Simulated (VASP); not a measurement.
# Au: convergence, self-consistent run

Au, I4/mmm (no. 139), 1 atom in the cell. PBE with TS; PAW potentials Au (PBE set). VASP 6.6.1.

Wanted: stress within 0.2 GPa.

What the run is for: stress; Accuracy asked: standard.

POSCAR:
```
Au
1.0
    0.0000000000      2.0350000000      2.0553500000
    2.0350000000      0.0000000000      2.0553500000
    2.0350000000      2.0350000000      0.0000000000
Au
1
Direct
    0.0000000000      0.0000000000      0.0000000000
```

The series start from Plane-wave cutoff (eV): 300; Smearing width (eV): 0.1; k-point mesh: 15 × 15 × 15; Electronic threshold (eV): 1e-6; Aspherical gradient terms in the spheres (LASPH): yes; Electronic algorithm: ALGO=Normal. Each series keeps the choices made before it, and each single choice may use up half of a tolerance.

## Plane-wave cutoff (eV)

| Plane-wave cutoff (eV) | Stress, largest deviation (GPa) | SCF iterations | Time (s) |
|---|---|---|---|
| 180 | 68.78 | 11 | 12 |
| 230 | 3.96 | 11 | 12 |
| 260 | 0.11 | 9 | 13 |
| 300 | 0.78 | 11 | 14 |
| 340 | 0.84 | 11 | 18 |
| 400 | 0.05 | 11 | 22 |
| 480 | 0.04 | 11 | 30 |
| 600 (reference) | 0.00 | 11 | 31 |

## Smearing width (eV)

| Smearing width (eV) | Stress, largest deviation (GPa) | SCF iterations | Time (s) |
|---|---|---|---|
| 0.4 | 0.53 | 11 | 22 |
| 0.3 | 0.39 | 11 | 22 |
| 0.2 | 0.21 | 11 | 22 |
| 0.15 | 0.14 | 11 | 22 |
| 0.1 | 0.06 | 11 | 22 |
| 0.05 (reference) | 0.00 | 11 | 22 |

These runs use the 15 × 15 × 15 mesh, and narrower widths need denser meshes.

## k-point mesh

| k-point mesh | Stress, largest deviation (GPa) | SCF iterations | Time (s) |
|---|---|---|---|
| 5 × 5 × 5 | 1.36 | 11 | 7.0 |
| 6 × 6 × 6 | 3.74 | 11 | 7.5 |
| 8 × 8 × 8 | 2.21 | 11 | 9.2 |
| 10 × 10 × 10 | 0.65 | 11 | 12 |
| 13 × 13 × 13 | 0.51 | 11 | 17 |
| 15 × 15 × 15 | 0.50 | 11 | 22 |
| 18 × 18 × 18 | 0.13 | 11 | 32 |
| 22 × 22 × 22 | 0.08 | 11 | 51 |
| 26 × 26 × 26 (reference) | 0.00 | 11 | 79 |

## Electronic threshold (eV)

| Electronic threshold (eV) | Stress, largest deviation (GPa) | SCF iterations | Time (s) |
|---|---|---|---|
| 0.001 | 0.14 | 9 | 42 |
| 0.0001 | 0.14 | 9 | 42 |
| 1e-5 | 0.01 | 10 | 47 |
| 1e-6 | 0.00 | 11 | 51 |
| 1e-7 | 0.00 | 11 | 52 |
| 1e-8 (reference) | 0.00 | 12 | 56 |

## Aspherical gradient terms in the spheres (LASPH)

| Aspherical gradient terms in the spheres (LASPH) | Stress, largest deviation (GPa) | SCF iterations | Time (s) |
|---|---|---|---|
| yes | 0.00 | 10 | 47 |
| no | 0.00 | 10 | 46 |

## Electronic algorithm

| Electronic algorithm | Stress, largest deviation (GPa) | SCF iterations | Time (s) |
|---|---|---|---|
| ALGO=Normal | 0.00 | 10 | 47 |
| ALGO=Fast | 0.31 | 10 | 51 |
| ALGO=VeryFast | 0.17 | 16 | 73 |
| ALGO=All ISEARCH=1 | 0.00 | 11 | 50 |
| ALGO=All ISEARCH=0 | 0.00 | 11 | 50 |
| ALGO=Damped TIME=0.4 | 0.35 | 17 | 67 |
| ALGO=Damped TIME=0.1 | 0.82 | 25 | 87 |

## Question

The rows run from the loosest to the tightest (no order: aspherical gradient terms in the spheres, electronic algorithm). For each series: choose the loosest value from which every tighter one stays within half of the tolerance; where there is no order, keep the first row unless others stay within half of the tolerance and take at least 30 % less time, and then take the fastest.

## Answer

- Plane-wave cutoff (eV): 400
- Smearing width (eV): 0.1
- k-point mesh: 22 × 22 × 22
- Electronic threshold (eV): 1e-5
- Aspherical gradient terms in the spheres (LASPH): yes
- Electronic algorithm: ALGO=Normal

- Electronic algorithm: all of these runs have EDIFF = 1e-5, as chosen above, so part of the differences may be unfinished self-consistency.

## All choices together

| Input | Stress, largest deviation (GPa) | Time (s) |
|---|---|---|
| the program's defaults (naive) | 3.50 | 5.3 |
| chosen settings | 0.06 | 47 |
| reference settings throughout | 0.00 | 148 |

The tolerance is met.

Values of the reference run: Stress: 3.737, 0, 0, 0, 3.737, 0, 0, 0, 3.172 GPa.

## The input

INCAR:
```
GGA      = PE             # functional
IVDW     = 2              # dispersion correction
ISMEAR   = 2              # smearing method
SIGMA    = 0.1            # smearing width, eV
LWAVE    = False          # write WAVECAR
LCHARG   = False          # write CHGCAR
ISIF     = 2              # what is computed and relaxed
PREC     = Accurate       # precision mode
LASPH    = True           # aspherical terms in the spheres
LREAL    = False          # projectors in reciprocal space
ALGO     = Normal         # electronic algorithm
EDIFF    = 1E-5           # SCF threshold, eV
NELM     = 120            # most SCF steps
GGA_COMPAT= False        
ENCUT    = 400            # plane-wave cutoff, eV
```

KPOINTS:
```
Automatic mesh
0
Gamma
  22 22 22
  0 0 0
```

Commands:
```
cat potpaw_PBE.64/Au/POTCAR > POTCAR
mpirun -np 1 vasp_std > vasp.out
```

The chosen input took VASP 6.6.1 47 s on 1 core (AMD EPYC 7R13 (Zen 3)), a shared host.

## An input that fails: too few bands

VASP's message: The number of bands is not sufficient to hold all electrons. I am sorry, but this calculation does not make sense. If you want to calculate only selected states, you need to set either EFERMI or EREF. EREF specifies around which energy states are supposed to be calculated. I found NBANDS = 4, NELECT = ….

Changes against the starting input:
```
- NELM = 120
+ NELM = 53
+ NBANDS = 4
```
